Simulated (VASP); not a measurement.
# Li2VO2 (P-3m1) in VASP: a series of runs, part 2 of 2

VASP 6.6.1. Earlier steps stand in the parts before.

**3. Single point, r2SCAN, collinear spin, ferromagnetic start (9.35 Å³/atom)**

This run uses another cell than the first one, of 9.35 Å³/atom.

POSCAR

```
Li2VO2
1.0
    3.2146349097      0.0000000000      0.0000000000
   -1.6073174548      2.7839554957      0.0000000000
    0.0000000000      0.0000000000      5.2249984606
Li V O
2 1 2
Direct
    0.3333333333      0.6666666667      0.1377530757
    0.6666666667      0.3333333333      0.8622469243
    0.0000000000      0.0000000000      0.5000000000
    0.3333333333      0.6666666667      0.7358436747
    0.6666666667      0.3333333333      0.2641563253
```

INCAR.step1

```
SYSTEM = Li2VO2
PREC     = Accurate       ! precision mode
ENCUT    = 520            ! plane-wave cutoff, eV
ISMEAR   = 0              ! smearing method
SIGMA    = 0.02           ! smearing width, eV
LREAL    = .False.        ! projectors in reciprocal space
LASPH    = .True.         ! aspherical terms in the spheres
NELM     = 150            ! most SCF steps
ISPIN    = 2              ! spin polarisation
MAGMOM   = 0 0 2.51 0 0   ! initial moments
LMAXMIX  = 4              ! l up to which the mixer works
NBANDS   = 28             ! bands
GGA      = PE             ! functional
ALGO     = Normal         ! electronic algorithm
EDIFF    = 1E-4           ! SCF threshold, eV
LWAVE    = .True.         ! write WAVECAR
LCHARG   = .False.        ! write CHGCAR
```

INCAR.step2

```
SYSTEM = Li2VO2
PREC     = Accurate       ! precision mode
ENCUT    = 520            ! plane-wave cutoff, eV
EDIFF    = 1E-6           ! SCF threshold, eV
ISMEAR   = 0              ! smearing method
SIGMA    = 0.02           ! smearing width, eV
LREAL    = .False.        ! projectors in reciprocal space
LASPH    = .True.         ! aspherical terms in the spheres
NELM     = 150            ! most SCF steps
ALGO     = Normal         ! electronic algorithm
ISIF     = 2              ! what is computed and relaxed
LWAVE    = .False.        ! write WAVECAR
LCHARG   = .False.        ! write CHGCAR
ISPIN    = 2              ! spin polarisation
MAGMOM   = 0 0 2.51 0 0   ! initial moments
LORBIT   = 11             ! projections on sites
LMAXMIX  = 4              ! l up to which the mixer works
METAGGA  = R2SCAN         ! meta-GGA
LMIXTAU  = .True.       
NBANDS   = 28             ! bands
ISTART   = 1
```

KPOINTS

```
regular mesh
0
Gamma
  9 9 6
  0 0 0
```

Potentials or basis: VASP PAW PBE potentials, release 64 (Li_sv, V_sv, O).

The run is started by

```sh
cat potpaw_PBE.64/Li_sv/POTCAR potpaw_PBE.64/V_sv/POTCAR potpaw_PBE.64/O/POTCAR > POTCAR
cp INCAR.step1 INCAR
mpirun -np 1 vasp_std > vasp.out
cp INCAR.step2 INCAR
mpirun -np 1 vasp_std > vasp.out
```

OUTCAR:

```text
SYSTEM = Li2VO2
   PREC = Accurate
   ENCUT = 520
   EDIFF = 1E-6
   ISMEAR = 0
   LREAL = .False.
   LASPH = .True.
   NELM = 150
   ISIF = 2
   ISPIN = 2
   LORBIT = 11
   METAGGA = R2SCAN
   ISTART = 1

 ion  position               nearest neighbor table
   1  0.333  0.667  0.138-   5 1.97   5 1.97   5 1.97   4 2.10   2 2.35   2 2.35   2 2.35   3 2.65
                             3 2.65   3 2.65
   2  0.667  0.333  0.862-   4 1.97   4 1.97   4 1.97   5 2.10   1 2.35   1 2.35   1 2.35   3 2.65
                             3 2.65   3 2.65
   3  0.000  0.000  0.500-   4 2.23   5 2.23   4 2.23   5 2.23   5 2.23   4 2.23   1 2.65   2 2.65
                             1 2.65   2 2.65   1 2.65   2 2.65
   4  0.333  0.667  0.736-   2 1.97   2 1.97   2 1.97   1 2.10   3 2.23   3 2.23   3 2.23
   5  0.667  0.333  0.264-   1 1.97   1 1.97   1 1.97   2 2.10   3 2.23   3 2.23   3 2.23

  LATTYP: Found a hexagonal cell.
 ALAT       =     3.2146349097
 C/A-ratio  =     1.6253784978

  Lattice vectors:

 A1 = (   3.2146349097,   0.0000000000,   0.0000000000)
 A2 = (  -1.6073174548,   2.7839554957,   0.0000000000)
 A3 = (   0.0000000000,   0.0000000000,   5.2249984606)

Analysis of symmetry for initial positions (statically):
=====================================================================
 Subroutine PRICEL returns:
 Original cell was already a primitive cell.

 Routine SETGRP: Setting up the symmetry group for a
 hexagonal supercell.

 Subroutine GETGRP returns: Found 12 space group operations
 (whereof 12 operations were pure point group operations)
 out of a pool of 24 trial point group operations.

The static configuration has the point symmetry D_3d.

Analysis of symmetry for dynamics (positions and initial velocities):
=====================================================================
 Subroutine PRICEL returns:
 Original cell was already a primitive cell.

 Routine SETGRP: Setting up the symmetry group for a
 hexagonal supercell.

 Subroutine GETGRP returns: Found 12 space group operations
 (whereof 12 operations were pure point group operations)
 out of a pool of 24 trial point group operations.

The dynamic configuration has the point symmetry D_3d.

Analysis of structural, dynamic, and magnetic symmetry:
=====================================================================
 Subroutine PRICEL returns:
 Original cell was already a primitive cell.

 Routine SETGRP: Setting up the symmetry group for a
 hexagonal supercell.

 Subroutine GETGRP returns: Found 12 space group operations
 (whereof 12 operations were pure point group operations)
 out of a pool of 24 trial point group operations.

The overall configuration has the point symmetry D_3d.

 Subroutine INISYM returns: Found 12 space group operations
 (whereof 12 operations are pure point group operations),
 and found     1 'primitive' translations

----------------------------------------------------------------------------------------

                                     Primitive cell

  volume of cell :      46.7606

  direct lattice vectors                    reciprocal lattice vectors
     3.214634910  0.000000000  0.000000000     0.311077316  0.179600572  0.000000000
    -1.607317455  2.783955496  0.000000000     0.000000000  0.359201144  0.000000000
     0.000000000  0.000000000  5.224998461     0.000000000  0.000000000  0.191387616

[... 93 lines left out ...]
   IBRION =     -1    ionic relax: 0-MD 1-quasi-New 2-CG
   NFREE  =      0    steps in history (QN), initial steepest desc. (CG)
   ISIF   =      2    stress and relaxation
   ISYM   =      2    0-nonsym 1-usesym 2-fastsym
   POTIM  = 0.5000    time-step for ionic-motion
   TEBEG  =    0.0;   TEEND  =   0.0 temperature during run
   PSTRESS=    0.0 pullay stress
   NELECT =      31.0000    total number of electrons
   NUPDOWN=      -1.0000    fix difference up-down
   EMIN   =  10.00;   EMAX   =-10.00  energy-range for DOS
   EFERMI =   0.00;   METHOD = LEGACY
   ISMEAR =     0;   SIGMA  =   0.02  broadening in eV -4-tet -1-fermi 0-gaus
   EFERMI_NEDOS =   21; number of points for ismear=-14 and -15
   IALGO  =     38    algorithm
   IMIX   =      4    mixing-type and parameters
     AMIX     =   0.40;   BMIX     =  1.00
     AMIX_MAG =   1.60;   BMIX_MAG =  1.00
  volume/ion in A,a.u.               =       9.35        63.11
  Fermi-wavevector in a.u.,A,eV,Ry     =   1.427476  2.697538 27.724409  2.037687
  Thomas-Fermi vector in A             =   2.547641
   LORBIT       =     11    0 simple, 1 ext, 2 COOP (PROOUT), +10 PAW based schemes
   METAGGA = R2SCAN    functional components
   LHFCALC =     F    Hartree Fock is set to
   AEXX    =    0.0000 exact exchange contribution
   IVDW    =     0    specifies the selected vdW correction
   LEPSILON=     F    determine dielectric tensor
   LRPA    =     F    only Hartree local field effects (RPA)
 spin polarized calculation
 Gauss-broadening in eV      SIGMA  =   0.02
  energy-cutoff  :      520.00
  volume of cell :       46.76
 maximum number of plane-waves:      1272
   NGX = 11   NGY = 11   NGZ = 19

 number of electron      31.0000029 magnetization       3.0000007

 Free energy of the ion-electron system (eV)
  ---------------------------------------------------
  ext. energy  EPLUGINS =         0.00000000
  ---------------------------------------------------
  free energy    TOTEN  =       -41.09110907 eV

  energy without entropy =      -41.09110907  energy(sigma->0) =      -41.09110907

 E-fermi :   6.6552     XC(G=0): -11.3833

 val. band max:        6.5316003004   @ k =   0.2222   0.2222   0.5000
 cond. band min:       7.9887210452   @ k =   0.0000   0.0000   0.0000
 fundamental gap:      1.4571207448
 Fermi energy:         6.6551770694

 spin component 1

 k-point     1 :       0.0000    0.0000    0.0000
  band No.  band energies     occupation
      1     -60.6804      1.00000
      2     -41.5881      1.00000
      3     -41.4533      1.00000
      4     -33.5972      1.00000
      5     -33.4930      1.00000
      6     -33.4930      1.00000
[... 709 lines left out ...]
     26      18.1366      0.00000
     27      21.0245      0.00000

 [... further k-points ...]

 spin component 2

 k-point     1 :       0.0000    0.0000    0.0000
  band No.  band energies     occupation
      1     -57.6073      1.00000
      2     -41.5885      1.00000
      3     -41.4534      1.00000
      4     -30.4385      1.00000
      5     -30.3640      1.00000
      6     -30.3638      1.00000
[... 709 lines left out ...]
     26      19.3777      0.00000
     27      22.0632      0.00000

 [... further k-points ...]

 [bands above 27 left out]

------------------------ aborting loop because EDIFF is reached ----------------------------------------

  FORCE on cell =-STRESS in cart. coord.  units (eV):
  Direction    XX          YY          ZZ          XY          YZ          ZX
  --------------------------------------------------------------------------------------
  -------------------------------------------------------------------------------------
  Total       -1.8248610     -1.8248610     -1.8931642     -0.0000000     -0.0000000     -0.0000000
  in kB      -62.5259447    -62.5259447    -64.8662432     -0.0000000     -0.0000000     -0.0000000
  external PRESSURE =     -63.3060442 kB  Pullay stress =       0.0000000 kB

 VOLUME and BASIS-vectors are now :
 -----------------------------------------------------------------------------
  energy-cutoff  :      520.00
  volume of cell :       46.76
      direct lattice vectors                 reciprocal lattice vectors
     3.214634910  0.000000000  0.000000000     0.311077316  0.179600572  0.000000000
    -1.607317455  2.783955496  0.000000000     0.000000000  0.359201144  0.000000000
     0.000000000  0.000000000  5.224998461     0.000000000  0.000000000  0.191387616

 POSITION                                       TOTAL-FORCE (eV/Angst)
 -----------------------------------------------------------------------------------
     -0.00000      1.85597      0.71976        -0.000000     -0.000000      0.002323
      1.60732      0.92799      4.50524         0.000000     -0.000000     -0.002323
      0.00000      0.00000      2.61250         0.000000      0.000000      0.000000
     -0.00000      1.85597      3.84478        -0.000000      0.000000      0.064422
      1.60732      0.92799      1.38022        -0.000000      0.000000     -0.064422
 -----------------------------------------------------------------------------------
    total drift:                                0.000000     -0.000000      0.000000

  FREE ENERGIE OF THE ION-ELECTRON SYSTEM (eV)
  ---------------------------------------------------
  free  energy   TOTEN  =       -41.0911090715 eV

  energy  without entropy=      -41.0911090715  energy(sigma->0) =      -41.09110907

 total charge

# of ion       s       p       d       tot
------------------------------------------
    1        2.029   0.034   0.000   2.063
    2        2.029   0.034   0.000   2.063
    3        2.148   6.118   3.123  11.388
    4        1.542   3.506   0.000   5.048
    5        1.542   3.506   0.000   5.048
--------------------------------------------------
tot          9.290  13.199   3.123  25.611

 magnetization (x)

# of ion       s       p       d       tot
------------------------------------------
    1       -0.000   0.001   0.000   0.000
    2       -0.000   0.001   0.000   0.000
    3        0.023   0.014   2.607   2.643
    4        0.002   0.032   0.000   0.033
    5        0.002   0.032   0.000   0.033
--------------------------------------------------
tot          0.025   0.079   2.607   2.710
```

It took 3.3 min on 1 thread of Intel Xeon 6975P-C (Granite Rapids), shared host; peak memory 0.27 GiB.

Results:

* Free energy: -41.0911 eV
* Largest force: 0.064 eV/Å
* Band gap on the k mesh: 1.46 eV (least direct gap 1.52 eV)
* Net moment: 3.00 μB per cell
* Site moments: Li +0.00; V +2.64; O +0.03 μB
* Valence electrons inside the program's atomic spheres: Li 2.06; V 11.39; O 5.05

Forces in eV/Å, atoms in the order of the input:
```
Li   0.000  0.000  0.002
Li   0.000  0.000 -0.002
V    0.000  0.000  0.000
O    0.000  0.000  0.064
O    0.000  0.000 -0.064
```

Levels at points of the mesh, in eV from the valence-band top:
Spin up:
```csv
k point,band 14,band 15,band 16,band 17,band 18,band 19,band 20,band 21
"(0.00, 0.00, 0.00)",-4.02,-0.90,-0.90,-0.71,1.46,2.51,2.51,5.49
"(0.00, 0.00, 0.50)",-4.30,-0.92,-0.92,-0.58,2.68,2.68,3.27,3.65
```
Spin down:
```csv
k point,band 10,band 11,band 12,band 13,band 14,band 15,band 16,band 17,band 18,band 19
"(0.00, 0.00, 0.00)",-5.16,-5.16,-4.05,-4.05,-3.93,2.16,3.03,3.03,3.15,3.76
"(0.00, 0.00, 0.50)",-5.43,-5.03,-5.03,-4.23,-4.23,2.99,2.99,3.16,3.92,3.92
```

Caveat: the cutoff is under 1.25 times the usual one of these potentials, so pressure, stress and relaxed cells hold a basis-set (Pulay) error; the PAW data sets were made with another functional, which shifts forces and pressure a little. A k mesh can miss the band edges.
